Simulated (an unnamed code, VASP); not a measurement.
# Fe11Si5 (Pm-3m) in two plane-wave programs

One calculation is typed for both programs; each brings its own data sets. How far apart do they land? The cell is taken from a series of runs on this material, whose earlier steps may have relaxed, scaled, displaced or heated it; both programs get it as it stands.

Method: plane waves, with VASP 6.6.1 beside it; r2SCAN, in the unnamed code.

### Step 1. Set-up

The structure is cubic, space group Pm-3m (No. 221). Conventional cell: a = 5.532 Å, b = 5.532 Å, c = 5.532 Å, α = 90.00°, β = 90.00°, γ = 90.00°. Nearest to Fe lie 5 Si at 2.37 to 2.42 Å and 3 Fe at 2.40 Å. Nearest to Fe lie 8 Fe at 2.40 Å and 6 Si at 2.77 Å. Si has 8 Fe at 2.37 Å nearest. Nearest to Si lie 12 Fe at 2.39 to 2.77 Å and 2 Si at 2.77 Å. Nearest to Si lie 14 Fe at 2.42 to 2.77 Å. Farther neighbours are not listed.

### Step 2. The unnamed code: relaxation of cell and atoms, r2SCAN

The unnamed code runs on its PAW soft_1 files.

The relaxed volume is the usual yardstick between codes: in a stiff, nearly cubic crystal its relative difference is about their pressure difference at one cell divided by the bulk modulus.

Input file input.yaml:

```yaml
crystal:
  lattice:
    - [5.5322064, 0.0, 0.0]
    - [0.0, 5.5322064, 0.0]
    - [0.0, 0.0, 5.5322064]
  atoms:
    - { symbol: Fe, position: [0.25281933, 0.74718067, 0.74718067], spin: 4.0 }
    - { symbol: Fe, position: [0.74718067, 0.25281933, 0.74718067], spin: 4.0 }
    - { symbol: Fe, position: [0.74718067, 0.74718067, 0.74718067], spin: 4.0 }
    - { symbol: Fe, position: [0.5, 0.0, 0.0], spin: 4.0 }
    - { symbol: Fe, position: [0.0, 0.0, 0.5], spin: 4.0 }
    - { symbol: Fe, position: [0.0, 0.5, 0.0], spin: 4.0 }
    - { symbol: Fe, position: [0.74718067, 0.74718067, 0.25281933], spin: 4.0 }
    - { symbol: Fe, position: [0.74718067, 0.25281933, 0.25281933], spin: 4.0 }
    - { symbol: Fe, position: [0.25281933, 0.25281933, 0.74718067], spin: 4.0 }
    - { symbol: Fe, position: [0.25281933, 0.74718067, 0.25281933], spin: 4.0 }
    - { symbol: Fe, position: [0.25281933, 0.25281933, 0.25281933], spin: 4.0 }
    - { symbol: Si, position: [0.5, 0.5, 0.5] }
    - { symbol: Si, position: [0.0, 0.5, 0.5] }
    - { symbol: Si, position: [0.5, 0.0, 0.5] }
    - { symbol: Si, position: [0.5, 0.5, 0.0] }
    - { symbol: Si, position: [0.0, 0.0, 0.0] }
magnetization:
  spin_polarized: true
basis:
  ecutwfc: 500
  xc_grid: 2
hamiltonian:
  xc: r2scan
  pseudopotentials: { kind: paw, paw: { folder: soft_1 } }
kpoints:
  mp_grid: { grid: [7, 7, 7] }
scf:
  occupations: { method: fermi_dirac, width: 0.05 }
  max_iter: 150
output:
  forces: true
  stress: true
relax:
  f_tol: 0.01
  max_steps: 60
  cell: {}
checkpoint:
  write: "../r2scan.run"
  compress: false
  write_wavefunctions: false
  write_every: 100000
```

Command:

```bash
dft run input.yaml --threads 4 --pin off --max-ram 6594MiB --backend cpu --events-out ev --progress --plain --runs-dir out
```

Numbers of over 12 decimals in the logs are rounded to 6 here.

What it wrote:

```text
Engine: dft, aarch64-unknown-linux-gnu
Pseudopotentials: kind: paw
Pseudopotential: Fe, paw, valence charge 16, recommended cutoff 500 eV (meta_gga), soft_1/Fe.paw
Pseudopotential: Si, paw, valence charge 4, recommended cutoff 500 eV (meta_gga), soft_1/Si.paw
Functional definition: r2SCAN
  parameter k0 = 0.174
  parameter k1 = 0.065
  parameter a1 = 4.9479
  exchange = r2scan_x(k0 = k0, k1 = k1, a1 = a1)
  correlation = r2scan_c
Crystal: 16 atoms, lattice volume = 169.315 Å³
Basis set: ecut = 500 eV, 4337 PW (Γ), exchange–correlation on 90×90×90 points (8 copies of the dense FFT grid, shifted against one another)
Bands: 144, of which v1, the nominal top of the filled ones, is band 98 counted from 1 (97 counted from 0)
Symmetry: 48 space group operations
Space group: Pm-3m (ITA 221), of the structure as read, at distance tolerance 5.5e-5 Å
Magnetic group: BNS 221.92 (UNI 1594), of the structure as read, at distance tolerance 5.5e-5 Å
k-points: 20 of 343
Non-local potential: Fe, projectors of the file, l = 0: 3, l = 1: 2, l = 2: 3, l = 3: 1
Non-local potential: Si, projectors of the file, l = 0: 2, l = 1: 2, l = 2: 1
PAW form: soft (Blöchl's): semilocal exchange-correlation on the pseudo side does not see the compensation charge
PAW frozen core: Fe, regenerated for the run's functional (the file was generated under x = pbe(κ = 0.804, μ = 0.219515), c = pbe(β = 0.066725))
PAW frozen core: Si, regenerated for the run's functional (the file was generated under x = pbe(κ = 0.804, μ = 0.219515), c = pbe(β = 0.066725))
PAW one-centre angular grid: Fe, 590 points (default); XC on 160 Gauss nodes
PAW one-centre angular grid: Si, 302 points (default); XC on 160 Gauss nodes
Initial density: superposition of atomic densities (chi_scale 0.1, normalization cell)
Starting moments: Σ|m| = 44 μB on 11 of 16 sites
Initial wavefunctions: pseudopotential atomic-orbital guess
Functional: x = r2scan, c = r2scan; τ floored in thin density (d = 2e-4 eV/Å³)
SCF iter   1: F=—  HF=-52522.290856 eV  |F-HF|=—  |Δ(HF+E_count)|=         —  Δρ=9.73e-2 (↑9.73e-2 ↓4.16e-2)  dr2=1.12e1  dr2_τ=2.37e-1  dr2_m=5.37e0  M=31.909 μB ∫|m|=34.623 μB  β_m=1.00  ethr=3.10e-3  ⟨swp⟩=5.7  Hψ=21835  notcnv=0  defer=207
Mixer restart at iter 1: flushing history
preconditioner: auto → Kerker (q_TF=auto, 2.796 Å⁻¹)  [metal: Δε(μ)=0.010 eV  Ē_g=10.592 eV  σ=0.050 eV  W_gap=0.05  n_scr=80 (ndim 8)  ℏωp=29.7 eV  f_vac=0.000  D(μ)=9.07/eV (n_scr^D=80)]
spin=Collinear: Kerker preconditioning applied to the charge; magnetization (m = ρ↑ − ρ↓) channel mixes plain (no charge-response kernel on spin).
SCF iter   2: F=—  HF=-52524.184777 eV  |F-HF|=—  |Δ(HF+E_count)|=    1.89e0  Δρ=1.88e-2 (↑1.88e-2 ↓1.82e-2)  dr2=1.46e0  dr2_τ=2.61e-2  dr2_m=9.11e-2  M=29.837 μB ∫|m|=33.923 μB  β_m=1.00  ethr=3.10e-3  ⟨swp⟩=3.0  Hψ=10793  notcnv=0  defer=825  κ⁻¹=1.0e0(r=1)
SCF iter   3: F=—  HF=-52530.263737 eV  |F-HF|=—  |Δ(HF+E_count)|=    6.08e0  Δρ=1.68e-2 (↑1.22e-2 ↓1.68e-2)  dr2=8.37e-1  dr2_τ=5.38e-3  dr2_m=1.33e-1  M=28.595 μB ∫|m|=32.745 μB  β_m=1.00  ethr=7.47e-4  ⟨swp⟩=2.4  Hψ=6777  notcnv=0  defer=825  κ⁻¹=5.8e-2(r=2)
SCF iter   4: F=—  HF=-52532.540201 eV  |F-HF|=—  |Δ(HF+E_count)|=    2.28e0  Δρ=1.74e-2 (↑1.11e-2 ↓1.74e-2)  dr2=8.50e-1  dr2_τ=5.36e-3  dr2_m=1.53e-1  M=27.988 μB ∫|m|=32.107 μB  β_m=1.00  ethr=4.27e-4  ⟨swp⟩=2.3  Hψ=6774  notcnv=0  defer=825  κ⁻¹=4.7e-4(r=3)
SCF iter   5: F=—  HF=-52538.471328 eV  |F-HF|=—  |Δ(HF+E_count)|=    5.93e0  Δρ=9.27e-3 (↑6.25e-3 ↓9.27e-3)  dr2=5.63e-1  dr2_τ=5.35e-4  dr2_m=1.18e-2  M=25.966 μB ∫|m|=29.898 μB  β_m=1.00  ethr=4.27e-4  ⟨swp⟩=3.0  Hψ=9816  notcnv=0  defer=828  κ⁻¹=2.1e-4(r=4)
SCF iter   6: F=—  HF=-52541.677563 eV  |F-HF|=—  |Δ(HF+E_count)|=    3.21e0  Δρ=7.85e-3 (↑7.34e-3 ↓7.85e-3)  dr2=1.67e-1  dr2_τ=1.19e-3  dr2_m=6.00e-2  M=23.828 μB ∫|m|=27.531 μB  β_m=1.00  ethr=2.87e-4  ⟨swp⟩=3.0  Hψ=10638  notcnv=0  defer=845  κ⁻¹=2.0e-4(r=5)
SCF iter   7: F=—  HF=-52543.194457 eV  |F-HF|=—  |Δ(HF+E_count)|=         —  Δρ=3.95e-2 (↑3.95e-2 ↓3.19e-2)  dr2=1.31e-1  dr2_τ=2.75e-2  dr2_m=1.92e0  M=19.977 μB ∫|m|=23.654 μB  β_m=1.00  ethr=8.51e-5  ⟨swp⟩=3.1  Hψ=11128  notcnv=0  defer=845
Mixer restart at iter 7: flushing history
SCF iter   8: F=—  HF=-52542.723154 eV  |F-HF|=—  |Δ(HF+E_count)|=   4.71e-1  Δρ=1.17e-2 (↑3.53e-3 ↓1.17e-2)  dr2=4.06e-1  dr2_τ=1.68e-3  dr2_m=2.69e-2  M=19.893 μB ∫|m|=23.411 μB  β_m=1.00  ethr=2.55e-5  ⟨swp⟩=2.7  Hψ=11410  notcnv=0  defer=843
[...]
spin=Collinear: Kerker preconditioning applied to the charge; magnetization (m = ρ↑ − ρ↓) channel mixes plain (no charge-response kernel on spin).
[...]
SCF iter   5: F=—  HF=-52542.828037 eV  |F-HF|=—  |Δ(HF+E_count)|=   4.41e-7  Δρ=8.02e-6 (↑7.48e-6 ↓8.02e-6)  dr2=2.95e-7  dr2_τ=6.94e-10  dr2_m=6.81e-10  M=16.024 μB ∫|m|=19.130 μB  β_m=1.00  ethr=7.67e-10  ⟨swp⟩=2.0  Hψ=6681  notcnv=0  κ⁻¹=6.4e-6(r=4)
SCF iter   6: F=—  HF=-52542.828037 eV  |F-HF|=—  |Δ(HF+E_count)|=   7.15e-8  Δρ=2.96e-6 (↑2.81e-6 ↓2.96e-6)  dr2=4.19e-8  dr2_τ=9.13e-11  dr2_m=9.36e-11  M=16.024 μB ∫|m|=19.130 μB  β_m=1.00  ethr=1.50e-10  ⟨swp⟩=2.0  Hψ=6600  notcnv=0  κ⁻¹=1.8e-6(r=5)
[...]
SCF iter  11: F=—  HF=-52542.828037 eV  |F-HF|=—  |Δ(HF+E_count)|=  8.88e-10  Δρ=8.61e-8 (↑8.61e-8 ↓8.11e-8)  dr2=2.31e-11  dr2_τ=4.89e-13  dr2_m=5.74e-13  M=16.024 μB ∫|m|=19.130 μB  β_m=1.00  ethr=1.00e-12  ⟨swp⟩=1.0  Hψ=5760  notcnv=0  κ⁻¹=1.1e-6(r=8)
SCF iter  12: F=—  HF=-52542.828037 eV  |F-HF|=—  |Δ(HF+E_count)|=  5.53e-10  Δρ=7.78e-8 (↑7.78e-8 ↓6.19e-8)  dr2=1.97e-12  dr2_τ=1.75e-13  dr2_m=6.92e-12  M=16.024 μB ∫|m|=19.130 μB  β_m=1.00  ethr=1.00e-12  ⟨swp⟩=1.5  Hψ=5848  notcnv=0  κ⁻¹=1.0e-6(r=8)
SCF iter  13: F=—  HF=-52542.828037 eV  |F-HF|=—  |Δ(HF+E_count)|=  2.91e-11  Δρ=5.15e-8 (↑5.15e-8 ↓4.63e-8)  dr2=1.49e-12  dr2_τ=6.96e-14  dr2_m=3.33e-12  M=16.024 μB ∫|m|=19.130 μB  β_m=1.00  ethr=1.00e-12  ⟨swp⟩=1.0  Hψ=5760  notcnv=0  κ⁻¹=1.4e-6(r=8)
SCF iter  14: F=-52542.828037 eV  HF=-52542.828037 eV  |F-HF|=8.00e-11  |Δ(HF+E_count)|=  2.91e-11  Δρ=1.41e-7 (↑8.31e-8 ↓1.41e-7)  dr2=9.68e-11  dr2_τ=2.87e-13  dr2_m=1.70e-12  M=16.024 μB ∫|m|=19.130 μB  ethr=1.00e-12  ⟨swp⟩=2.0  Hψ=15536  notcnv=0
SCF 4 converged in 14 iterations: F = -52542.828037 eV  dr2 = 9.68e-11
relax step   4: F+E_penalty+E_count = -52542.82803666 eV  Δ(F+E_penalty+E_count) = -4.626e-4 eV  max|allowed force component| = 1.964e-4 eV/Å  Δτ_max = 0.0000 Å  P = +0.004 GPa  Ω = 169.909 Å³  stress off target by 4.05e-3 GPa  SCF on the basis re-selected at this cell (its energy is not comparable with the rows above)  (14 SCF iters)
basis re-selected at this cell: Δ(F+E_penalty+E_count) = -4.626e-4 eV, ΔP = +0.002 GPa vs the last step (what re-selecting the basis moved, of the pressure what is left beyond the Pulay correction that the steps carried, after the strain that the cell walked since its last selection, with what the two solves' SCF thresholds leave and, on support functions, any second-order correction that the steps lacked; it is no m [...]
SCF converged after 14 iterations
Stability not checked: this state was not tested for a lower state beside it, because the mixer in use, unlike msr1, does not test its closes by its own steps (another_mixer; see scf.mixing.algorithm and scf.lower_state_search)
Magnetization: 16.0243 μB (106.0122 up, 89.9878 down)
Absolute magnetization: 19.1391 μB (∫|ρ↑−ρ↓|, with the PAW one-centre terms)
Spin contamination: 0.5793 ħ² per cell (⟨S²⟩ above its minimum at these occupations)
Per-site moments (μB) at R_I (Å): [(1.125727, 0.977967), (1.125727, 0.977967), (1.125727, 0.977967), (2.805463, 0.993143), (2.805463, 0.993143), (2.805463, 0.993143), (1.125727, 0.977967), (1.125727, 0.977967), (1.125727, 0.977967), (1.125727, 0.977967), (1.125727, 0.977967), (-0.124661, 0.977967), (-0.072191, 0.985584), (-0.072191, 0.985584), (-0.072191, 0.985584), (-0.087153, 1.000644)]
Free energy (F): -52542.828037 eV
Harris-Foulkes:  -52542.828037 eV  (|F-HF|=8.00e-11)
Internal energy: -52542.750284 eV  (E = F + TS)
E sigma→0 (E₀):  -52542.789160 eV
Entropy (-TS):   -0.077752 eV (-4.860 meV/atom)
Fermi energy:    18.396850 eV
--- Per-component energies (eV) ---
  E_band       = -2366.735129
  E_kinetic    = 3908.029568
  E_local      = -26832.503072  (includes V_loc(G=0)·N_el)
  E_nonlocal   = 3319.873557
  E_hartree    = 11480.711344
  E_xc         = -1448.653300
  E_vxc        = -2016.580860  (∫ρ·V_xc dr)
  E_paw        = -17933.047158  (= ΣΔE_a)
  E_vpaw       = -3844.290790  (= ΣTr[D̂ρ^β])
  E_aug_tail   = -0.012675  (compensation charges beyond the density's cutoff)
  E_vtau       = 137.326873  (kinetic-family band-sum trace: ∫τ·v_τ [+ j·A + Jᵃ·Aᵃ] dr)
  E_ewald      = -25033.582169
  E_core_change = -3.566379  (= ΣΔE_core)
  E_smearing   = -0.077752  (= −TS)
  E_closure    = -0.000000  (closes the sum)
  Σ components = -52542.828037   (vs F -52542.828037, Δ=0.00e0)
--- Forces (eV/Å), atoms counted from 1 ---
  atom   1  Fe     0.00019639    -0.00019639    -0.00019639
  atom   2  Fe    -0.00019639     0.00019639    -0.00019639
  atom   3  Fe    -0.00019639    -0.00019639    -0.00019639
  atom   4  Fe    -0.00000000     0.00000000     0.00000000
  atom   5  Fe    -0.00000000    -0.00000000    -0.00000000
  atom   6  Fe     0.00000000     0.00000000     0.00000000
  atom   7  Fe    -0.00019639    -0.00019639     0.00019639
  atom   8  Fe    -0.00019639     0.00019639     0.00019639
  atom   9  Fe     0.00019639     0.00019639    -0.00019639
  atom  10  Fe     0.00019639    -0.00019639     0.00019639
  atom  11  Fe     0.00019639     0.00019639     0.00019639
  atom  12  Si    -0.00000000    -0.00000000     0.00000000
  atom  13  Si    -0.00000000     0.00000000    -0.00000000
  atom  14  Si    -0.00000000     0.00000000     0.00000000
  atom  15  Si     0.00000000    -0.00000000    -0.00000000
  atom  16  Si     0.00000000     0.00000000     0.00000000
  max |Σ_I F_I| component: 1.04e-17 eV/Å
--- Stress (GPa, compression-positive) ---
        0.004045      -0.000000       0.000000
       -0.000000       0.004045       0.000000
        0.000000       0.000000       0.004045
  P = ⅓ Tr σ = 0.0040 GPa (0.040 kbar)
--- Relaxed structure (3 steps of the walk, 3 accepted, 1 SCFs on fresh bases) ---
  F+E_penalty+E_count = -52542.82803666 eV   max|allowed force component| = 1.964e-4 eV/Å   (the final SCF, on the basis selected at the relaxed cell)
  cell:  # Å, volume = 169.9094 Å³
    - [5.538674, 0, 0]
    - [0, 5.538674, 0]
    - [0, 0, 5.538674]
  atoms:
    - { symbol: Fe, position: [0.252865, 0.747135, 0.747135] }
    - { symbol: Fe, position: [0.747135, 0.252865, 0.747135] }
    - { symbol: Fe, position: [0.747135, 0.747135, 0.747135] }
    - { symbol: Fe, position: [0.5, 0, 0] }
    - { symbol: Fe, position: [0, 0, 0.5] }
    - { symbol: Fe, position: [0, 0.5, 0] }
    - { symbol: Fe, position: [0.747135, 0.747135, 0.252865] }
    - { symbol: Fe, position: [0.747135, 0.252865, 0.252865] }
    - { symbol: Fe, position: [0.252865, 0.252865, 0.747135] }
    - { symbol: Fe, position: [0.252865, 0.747135, 0.252865] }
    - { symbol: Fe, position: [0.252865, 0.252865, 0.252865] }
    - { symbol: Si, position: [0.5, 0.5, 0.5] }
    - { symbol: Si, position: [0, 0.5, 0.5] }
    - { symbol: Si, position: [0.5, 0, 0.5] }
    - { symbol: Si, position: [0.5, 0.5, 0] }
    - { symbol: Si, position: [0, 0, 0] }
```

Run time: 4.9 min. Hardware: 4 threads of Arm Neoverse V1, shared host; peak memory 1.9 GiB.

(Continued in part 2 of 2.)

[Lines on the potential files, build, host, timing and source positions are cut from VASP's logs without a mark.]

[Logs are printed without paths, hosts, clocks, repeated set-up lines and the standing remarks that a program may print on its own settings, such as how far it seeks lower states.]

[Hosts, paths, dates, database ids (printed as entryN), source tags and the programs' standing remarks are cut or masked in the printed files.]

[VASP runs that did not converge can be left out without a line of their own.]
